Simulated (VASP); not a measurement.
Wanted: the native input for a VASP 6.6.1 run.

```
Task                   : single point
Functional             : PBEsol
Potentials or basis    : VASP PAW PBE potentials, release 64 (Te, Au)
Cutoff                 : 520 eV
k mesh                 : 14 × 14 × 4
Occupations            : gaussian, width 0.1 eV
Spin                   : no spin polarisation
Dipole correction      : no
Further INCAR settings : ALGO = Normal; EDIFF = 1e-06; NBANDS = 22
```

The structure of Te3Au lies in POSCAR:

```
Te3Au
1.0
    3.0828994240      0.0000000000      0.0000000000
    0.0000000000      3.0828994240      0.0000000000
    0.0000000000      0.0000000000     13.6336723653
Te Au
3 1
Direct
    0.0000000000      0.0000000000      0.1751711219
    0.0000000000      0.0000000000      0.5000000000
    0.0000000000      0.0000000000      0.8248288781
    0.0000000000      0.0000000000      0.0000000000
```

The cell comes from a database or a generator and needn't be the stable form of this composition.

The cell isn't the ideal one: strained and moved within the space group.

The input as run:

INCAR

```
SYSTEM = Te3Au
  PREC = Accurate
  ENCUT = 520
  EDIFF = 1E-6
  ISMEAR = 0
  SIGMA = 0.1
  LREAL = .False.
  LASPH = .True.
  NELM = 100
  ALGO = Normal
  ISIF = 2
  LWAVE = .False.
  LCHARG = .False.
  GGA = PS
  NBANDS = 22
```

KPOINTS

```
regular mesh
0
Gamma
  14 14 4
  0 0 0
```

Potentials or basis: VASP PAW PBE potentials, release 64 (Te, Au).

Run with:

```sh
$ cat potpaw_PBE.64/Te/POTCAR potpaw_PBE.64/Au/POTCAR > POTCAR
$ mpirun -np 1 vasp_std > vasp.out
```

Results of the run:

```json
{
 "Pressure": "6.3 GPa",
 "Largest force": "3.226 eV/Å",
 "Band gap on the k mesh": "none (metal or under the smearing width)"
}
```

Caveat: the PAW data sets were made with another functional, which shifts forces and pressure a little; this functional lacks dispersion, which binds the layers, so the pressure and a relaxed spacing across them are unreliable.

Wall time 3.2 min on 1 thread of Intel(R) Xeon(R) Platinum 8124M CPU @ 3.00GHz (Skylake/Cascade Lake), with other jobs on the host, peak memory 0.44 GiB.
